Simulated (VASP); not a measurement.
# Cr2B (I4/mcm) in VASP: notebook

The runs below take Cr2B through relaxation of shape and atoms at fixed volume, relaxation of cell and atoms, with PBEsol.

Program: VASP 6.6.1. These are calculated values, not measurements. Logs are shortened: lines on timing, memory, paths and dates and some standing lists are left out, and cuts for length are marked.

**1. The cell of the first run**

Symmetry: I4/mcm, No. 140, tetragonal system. The conventional cell has a = 4.928 Å, b = 4.928 Å, c = 4.102 Å, α = 90.00°, β = 90.00°, γ = 90.00°. Cr (site symmetry m2m) has 4 B at 2.11 Å and 11 Cr at 2.29 to 2.61 Å within 2.8 Å. Within 2.7 Å of B (site symmetry 422) lie 2 B at 2.05 Å and 8 Cr at 2.11 Å.

**2. Relaxation of shape and atoms at fixed volume, PBEsol (8.30 Å³/atom)**

Contents of INCAR:

```
SYSTEM = Cr2B
  PREC = Accurate
  ENCUT = 600
  EDIFF = 1E-6
  ISMEAR = 0
  SIGMA = 0.1
  LREAL = .FALSE.
  LASPH = .TRUE.
  NELM = 100
  ALGO = Fast
  ISIF = 4
  LWAVE = .FALSE.
  LCHARG = .FALSE.
  GGA = PS
  IBRION = 2
  NSW = 50
  EDIFFG = -0.01
```

Contents of KPOINTS:

```
Automatic mesh
0
G
  12 12 12
  0 0 0
```

Contents of POSCAR:

```
Cr2B
1.0
   -2.4642151099      2.4642151099      2.0512379336
    2.4642151099     -2.4642151099      2.0512379336
    2.4642151099      2.4642151099     -2.0512379336
Cr B
4 2
Direct
    0.6644803213      0.1644803213      0.8289606427
    0.1644803213      0.3355196787      0.5000000000
    0.3355196787      0.8355196787      0.1710393573
    0.8355196787      0.6644803213      0.5000000000
    0.2500000000      0.2500000000      0.0000000000
    0.7500000000      0.7500000000      0.0000000000
```

Potentials or basis: VASP PAW PBE potentials, release 64 (Cr_pv, B).

Started as:

```sh
$ cat potpaw_PBE.64/Cr_pv/POTCAR potpaw_PBE.64/B/POTCAR > POTCAR
$ mpirun -np 1 vasp_std > vasp.out
```

OUTCAR:

```text
SYSTEM = Cr2B
   PREC = Accurate
   ENCUT = 600
   EDIFF = 1E-6
   ISMEAR = 0
   LREAL = .FALSE.
   LASPH = .TRUE.
   NELM = 100
   ISIF = 4
   GGA = PS
   IBRION = 2
   NSW = 50
   EDIFFG = -0.01

 ion  position               nearest neighbor table
   1  0.664  0.164  0.829-   5 2.11   6 2.11   5 2.11   6 2.11   3 2.29   3 2.37   3 2.37   2 2.60
                             4 2.60   4 2.60   2 2.60   2 2.61   4 2.61   4 2.61   2 2.61
   2  0.164  0.336  0.500-   6 2.11   5 2.11   5 2.11   6 2.11   4 2.29   4 2.37   4 2.37   3 2.60
                             1 2.60   3 2.60   1 2.60   1 2.61   3 2.61   3 2.61   1 2.61
   3  0.336  0.836  0.171-   5 2.11   6 2.11   5 2.11   6 2.11   1 2.29   1 2.37   1 2.37   4 2.60
                             2 2.60   4 2.60   2 2.60   4 2.61   2 2.61   4 2.61   2 2.61
   4  0.836  0.664  0.500-   5 2.11   6 2.11   6 2.11   5 2.11   2 2.29   2 2.37   2 2.37   3 2.60
                             1 2.60   3 2.60   1 2.60   1 2.61   3 2.61   1 2.61   3 2.61
   5  0.250  0.250  0.000-   6 2.05   6 2.05   1 2.11   3 2.11   2 2.11   2 2.11   4 2.11   4 2.11
                             1 2.11   3 2.11
   6  0.750  0.750  0.000-   5 2.05   5 2.05   1 2.11   3 2.11   2 2.11   4 2.11   2 2.11   4 2.11
                             3 2.11   1 2.11

  LATTYP: Found a body centered tetragonal cell.
 ALAT       =     4.9284302198
 C/A-ratio  =     0.8324102573

  Lattice vectors:

 A1 = (  -2.4642151099,   2.4642151099,   2.0512379336)
 A2 = (   2.4642151099,  -2.4642151099,   2.0512379336)
 A3 = (   2.4642151099,   2.4642151099,  -2.0512379336)

Analysis of symmetry for initial positions (statically):
=====================================================================
 Subroutine PRICEL returns:
 Original cell was already a primitive cell.

 Routine SETGRP: Setting up the symmetry group for a
 body centered tetragonal supercell.

 Subroutine GETGRP returns: Found 16 space group operations
 (whereof  8 operations were pure point group operations)
 out of a pool of 16 trial point group operations.

The static configuration has the point symmetry C_4h.
 The point group associated with its full space group is D_4h.

Analysis of symmetry for dynamics (positions and initial velocities):
=====================================================================
 Subroutine PRICEL returns:
 Original cell was already a primitive cell.

 Routine SETGRP: Setting up the symmetry group for a
 body centered tetragonal supercell.

 Subroutine GETGRP returns: Found 16 space group operations
 (whereof  8 operations were pure point group operations)
 out of a pool of 16 trial point group operations.

The dynamic configuration has the point symmetry C_4h.
 The point group associated with its full space group is D_4h.

 Subroutine INISYM returns: Found 16 space group operations
 (whereof  8 operations are pure point group operations),
 and found     1 'primitive' translations

----------------------------------------------------------------------------------------

                                     Primitive cell

  volume of cell :      49.8234

  direct lattice vectors                    reciprocal lattice vectors
    -2.464215110  2.464215110  2.051237934     0.000000000  0.202904364  0.243755243
     2.464215110 -2.464215110  2.051237934     0.202904364  0.000000000  0.243755243
     2.464215110  2.464215110 -2.051237934     0.202904364  0.202904364  0.000000000

  length of vectors
     4.043796394  4.043796394  4.043796394     0.317154220  0.317154220  0.286950104

  position of ions in fractional coordinates (direct lattice)
     0.664480321  0.164480321  0.828960643
     0.164480321  0.335519679  0.500000000
     0.335519679  0.835519679  0.171039357
     0.835519679  0.664480321  0.500000000
     0.250000000  0.250000000  0.000000000
     0.750000000  0.750000000  0.000000000

  ion indices of the primitive-cell ions
   primitive index   ion index
                 1           1
                 2           2
[... 93 lines left out ...]
   IALGO  =     68    algorithm
   IMIX   =      4    mixing-type and parameters
     AMIX     =   0.40;   BMIX     =  1.00
     AMIX_MAG =   1.60;   BMIX_MAG =  1.00
  volume/ion in A,a.u.               =       8.30        56.04
  Fermi-wavevector in a.u.,A,eV,Ry     =   1.681622  3.177804 38.475261  2.827852
  Thomas-Fermi vector in A             =   2.765146
   LORBIT       =      0    0 simple, 1 ext, 2 COOP (PROOUT), +10 PAW based schemes
   GGA     = PS    functional components
   LHFCALC =     F    Hartree Fock is set to
   AEXX    =    0.0000 exact exchange contribution
   IVDW    =     0    specifies the selected vdW correction
   LEPSILON=     F    determine dielectric tensor
   LRPA    =     F    only Hartree local field effects (RPA)
 conjugate gradient relaxation of ions
 non-spin polarized calculation
 RMM-DIIS sequential band-by-band and
 Gauss-broadening in eV      SIGMA  =   0.10
  energy-cutoff  :      600.00
  volume of cell :       49.82
 maximum number of plane-waves:      1682
   NGX = 17   NGY = 17   NGZ = 17

--------------------------------------- Ionic step        1  -------------------------------------------

 number of electron      53.9999995 magnetization

 Free energy of the ion-electron system (eV)
  ---------------------------------------------------
  ext. energy  EPLUGINS =         0.00000000
  ---------------------------------------------------
  free energy    TOTEN  =       -57.07805811 eV

  energy without entropy =      -57.05505411  energy(sigma->0) =      -57.06655611

------------------------ aborting loop because EDIFF is reached ----------------------------------------

  FORCE on cell =-STRESS in cart. coord.  units (eV):
  Direction    XX          YY          ZZ          XY          YZ          ZX
  --------------------------------------------------------------------------------------
  -------------------------------------------------------------------------------------
  Total       11.1507554     11.1507554     11.1173256      0.0000000     -0.0000000      0.0000000
  in kB      358.5763231    358.5763231    357.5013147      0.0000000     -0.0000000      0.0000000
  external PRESSURE =     358.2179869 kB  Pullay stress =       0.0000000 kB

 VOLUME and BASIS-vectors are now :
 -----------------------------------------------------------------------------
  energy-cutoff  :      600.00
  volume of cell :       49.82
      direct lattice vectors                 reciprocal lattice vectors
    -2.464215110  2.464215110  2.051237934     0.000000000  0.202904364  0.243755243
     2.464215110 -2.464215110  2.051237934     0.202904364  0.000000000  0.243755243
     2.464215110  2.464215110 -2.051237934     0.202904364  0.202904364  0.000000000

 POSITION                                       TOTAL-FORCE (eV/Angst)
 -----------------------------------------------------------------------------------
      0.81063      3.27484     -0.00000        -0.054709     -0.054709     -0.000000
      1.65359      0.81063      0.00000         0.054709     -0.054709      0.000000
      1.65359     -0.81063      2.05124         0.054709      0.054709      0.000000
      0.81063      1.65359      2.05124        -0.054709      0.054709     -0.000000
      0.00000      0.00000      1.02562         0.000000     -0.000000      0.000000
      0.00000      0.00000      3.07686         0.000000     -0.000000      0.000000
 -----------------------------------------------------------------------------------
    total drift:                               -0.000000      0.000000     -0.000000

  FREE ENERGIE OF THE ION-ELECTRON SYSTEM (eV)
  ---------------------------------------------------
  free  energy   TOTEN  =       -57.0780581112 eV

  energy  without entropy=      -57.0550541144  energy(sigma->0) =      -57.06655611

--------------------------------------- Ionic step        2  -------------------------------------------

 number of electron      53.9999996 magnetization

 Free energy of the ion-electron system (eV)
  ---------------------------------------------------
  ext. energy  EPLUGINS =         0.00000000
  ---------------------------------------------------
  free energy    TOTEN  =       -57.07859763 eV

  energy without entropy =      -57.05589117  energy(sigma->0) =      -57.06724440

 E-fermi :  12.4023     XC(G=0): -14.5359

 val. band max:       12.4003219016   @ k =  -0.2500  -0.2500   0.1667
 cond. band min:      12.4035034628   @ k =  -0.3333  -0.3333   0.1667
 fundamental gap:      0.0031815612
 Fermi energy:        12.4023261702

 k-point     1 :       0.0000    0.0000    0.0000
  band No.  band energies     occupation
      1     -30.8463      2.00000
      2     -30.7377      2.00000
      3     -30.7377      2.00000
      4     -30.7173      2.00000
      5     -30.7173      2.00000
      6     -30.6720      2.00000
[... 829 lines left out ...]
     31      13.9419      0.00000
     32      14.2483      0.00000

 [... further k-points ...]

------------------------ aborting loop because EDIFF is reached ----------------------------------------

  FORCE on cell =-STRESS in cart. coord.  units (eV):
  Direction    XX          YY          ZZ          XY          YZ          ZX
  --------------------------------------------------------------------------------------
  -------------------------------------------------------------------------------------
  Total       11.0575868     11.0575868     11.0674715      0.0000000      0.0000000      0.0000000
  in kB      355.5802877    355.5802877    355.8981516      0.0000000      0.0000000      0.0000000
  external PRESSURE =     355.6862423 kB  Pullay stress =       0.0000000 kB

 VOLUME and BASIS-vectors are now :
 -----------------------------------------------------------------------------
  energy-cutoff  :      600.00
  volume of cell :       49.82
      direct lattice vectors                 reciprocal lattice vectors
    -2.464435916  2.464435916  2.050870381     0.000000000  0.202886185  0.243798928
     2.464435916 -2.464435916  2.050870381     0.202886185  0.000000000  0.243798928
     2.464435916  2.464435916 -2.050870381     0.202886185  0.202886185  0.000000000

 POSITION                                       TOTAL-FORCE (eV/Angst)
 -----------------------------------------------------------------------------------
      0.80806      3.27250     -0.00000         0.006816      0.006816     -0.000000
      1.65637      0.80806      0.00000        -0.006816      0.006816     -0.000000
      1.65637     -0.80806      2.05087        -0.006816     -0.006816      0.000000
      0.80806      1.65637      2.05087         0.006816     -0.006816      0.000000
      2.46444      2.46444     -1.02544         0.000000      0.000000     -0.000000
      2.46444      2.46444      1.02544         0.000000      0.000000     -0.000000
 -----------------------------------------------------------------------------------
    total drift:                               -0.000000     -0.000000      0.000000

  FREE ENERGIE OF THE ION-ELECTRON SYSTEM (eV)
  ---------------------------------------------------
  free  energy   TOTEN  =       -57.0785976298 eV

  energy  without entropy=      -57.0558911697  energy(sigma->0) =      -57.06724440

 reached required accuracy - stopping structural energy minimisation
```

Run time: 12 min. Hardware: 1 thread of Intel Xeon 8259CL, shared host; peak memory 0.37 GiB.

What came out:

| Property | Result |
| --- | --- |
| Free energy | -57.0786 eV |
| Energy gained by relaxing | 0.1 meV/atom |
| Ionic steps | 2 |
| Pressure after relaxing | 35.6 GPa |
| Largest force after relaxing | 0.010 eV/Å |
| Band gap on the k mesh | zero (bands 27 and 28 overlap by 0.72 eV) |

Forces in eV/Å, atoms in the order of the input:
```
Cr   0.007  0.007  0.000
Cr  -0.007  0.007  0.000
Cr  -0.007 -0.007  0.000
Cr   0.007 -0.007  0.000
B    0.000  0.000  0.000
B    0.000  0.000  0.000
```

Step by step:
```csv
step,energy change (eV),largest force (eV/Å),pressure (GPa),volume (Å³)
1,0.0000,0.0774,35.82,49.82
2,-0.0005,0.0096,35.57,49.82
```

Final structure:
```
Cr B
1.0
    -2.46444    2.46444    2.05087
     2.46444   -2.46444    2.05087
     2.46444    2.46444   -2.05087
Cr B
4 2
Direct
  0.66394 0.16394 0.82789
  0.16394 0.33606 0.50000
  0.33606 0.83606 0.17211
  0.83606 0.66394 0.50000
  0.25000 0.25000 0.00000
  0.75000 0.75000 0.00000
```

Levels at points of the mesh, in eV from the Fermi level:
```tsv
k point	band 23	band 24	band 25	band 26	band 27	band 28	band 29	band 30	band 31	band 32
(0.00, 0.00, 0.00)	-2.86	-2.20	-0.80	-0.44	-0.17	0.26	0.26	0.92	1.52	1.52
(0.50, 0.00, 0.00)	-2.28	-2.28	-1.18	-1.18	0.18	0.18	1.30	1.30	1.65	1.65
(0.50, 0.50, 0.00)	-2.35	-1.75	-0.73	-0.56	-0.38	0.32	0.34	0.70	1.63	2.12
(0.50, 0.50, 0.50)	-1.55	-1.37	-1.37	-1.18	-0.59	-0.19	0.32	0.32	1.30	2.02
```

Caveat: the PAW data sets were made with another functional, which shifts forces and pressure a little; the run has no spin polarisation. Spin polarisation is off, so any magnetic state and its effect on volume and gap are missing.

**3. Relaxation of cell and atoms, PBEsol, target pressure -1 GPa, at which the enthalpy is minimised**

This run uses another cell than the first one, of 9.21 Å³/atom.

Contents of INCAR:

```
SYSTEM = Cr2B
  PREC = Accurate
  ENCUT = 500
  EDIFF = 1E-7
  ISMEAR = 0
  SIGMA = 0.1
  LREAL = .False.
  LASPH = .True.
  NELM = 120
  ALGO = Normal
  ISIF = 3
  LWAVE = .False.
  LCHARG = .False.
  GGA = PS
  IBRION = 2
  NSW = 70
  EDIFFG = -0.008
  PSTRESS = -10.0
  GGA_COMPAT = .False.
  NELMIN = 4
```

Contents of KPOINTS:

```
Automatic mesh
0
Gamma
  12 12 12
  0 0 0
```

Contents of POSCAR:

```
Cr2B
1.0
   -2.5510168364      2.5510168364      2.1240199931
    2.5510168364     -2.5510168364      2.1240199931
    2.5510168364      2.5510168364     -2.1240199931
Cr B
4 2
Direct
    0.6653880389      0.1653880389      0.8307760778
    0.1653880389      0.3346119611      0.5000000000
    0.3346119611      0.8346119611      0.1692239222
    0.8346119611      0.6653880389      0.5000000000
    0.2500000000      0.2500000000      0.0000000000
    0.7500000000      0.7500000000      0.0000000000
```

Potentials or basis: VASP PAW PBE potentials, release 64 (Cr_pv, B).

Started as:

```sh
$ cat potpaw_PBE.64/Cr_pv/POTCAR potpaw_PBE.64/B/POTCAR > POTCAR
$ mpirun -np 1 vasp_std > vasp.out
```

Wall time 19 min (1 thread of Intel Xeon 8259CL, shared host); peak memory 0.34 GiB.

It converged, with:

```
Free energy                                                : -57.5810 eV
Relaxed volume                                             : 9.15 Å³/atom
Relaxed cell                                               : a = 4.176 Å, b = 4.176 Å, c = 4.176 Å, α = 104.92°, β = 104.92°, γ = 119.02°
Space group after relaxing (to 0.1 Å)                      : I4/mcm (No. 140)
Energy change on relaxing (the run minimises the enthalpy) : -1.0 meV/atom
Ionic steps                                                : 5
Pressure after relaxing                                    : -1.1 GPa
Band gap on the k mesh                                     : zero (bands 27 and 28 overlap by 0.57 eV)
```

Step by step:
```csv
step,energy change (eV),largest force (eV/Å),pressure (GPa),volume (Å³)
1,0.0000,0.0068,-3.41,55.29
2,-0.0017,0.0375,3.03,54.19
3,-0.0059,0.0097,-1.01,54.87
4,-0.0059,0.0102,-0.94,54.86
5,-0.0058,0.0020,-1.11,54.88
```

Final structure:
```
Cr B
1.0
    -2.54471    2.54471    2.11882
     2.54471   -2.54471    2.11882
     2.54471    2.54471   -2.11882
Cr B
4 2
Direct
  0.66535 0.16535 0.83069
  0.16535 0.33465 0.50000
  0.33465 0.83465 0.16931
  0.83465 0.66535 0.50000
  0.25000 0.25000 0.00000
  0.75000 0.75000 0.00000
```

Levels at points of the mesh, in eV from the Fermi level:
```csv
k point,band 25,band 26,band 27,band 28,band 29,band 30
"(0.00, 0.00, 0.00)",-0.72,-0.44,-0.11,0.25,0.25,0.76
"(0.50, 0.00, 0.00)",-1.16,-1.16,0.19,0.19,1.16,1.16
"(0.50, 0.50, 0.00)",-0.62,-0.49,-0.31,0.25,0.27,0.58
"(0.50, 0.50, 0.50)",-1.22,-1.11,-0.54,-0.11,0.30,0.30
```

Caveat: the cell is relaxed towards a set pressure, so the run minimises the enthalpy, not the energy; the PAW data sets were made with another functional, which shifts forces and pressure a little; the run has no spin polarisation.
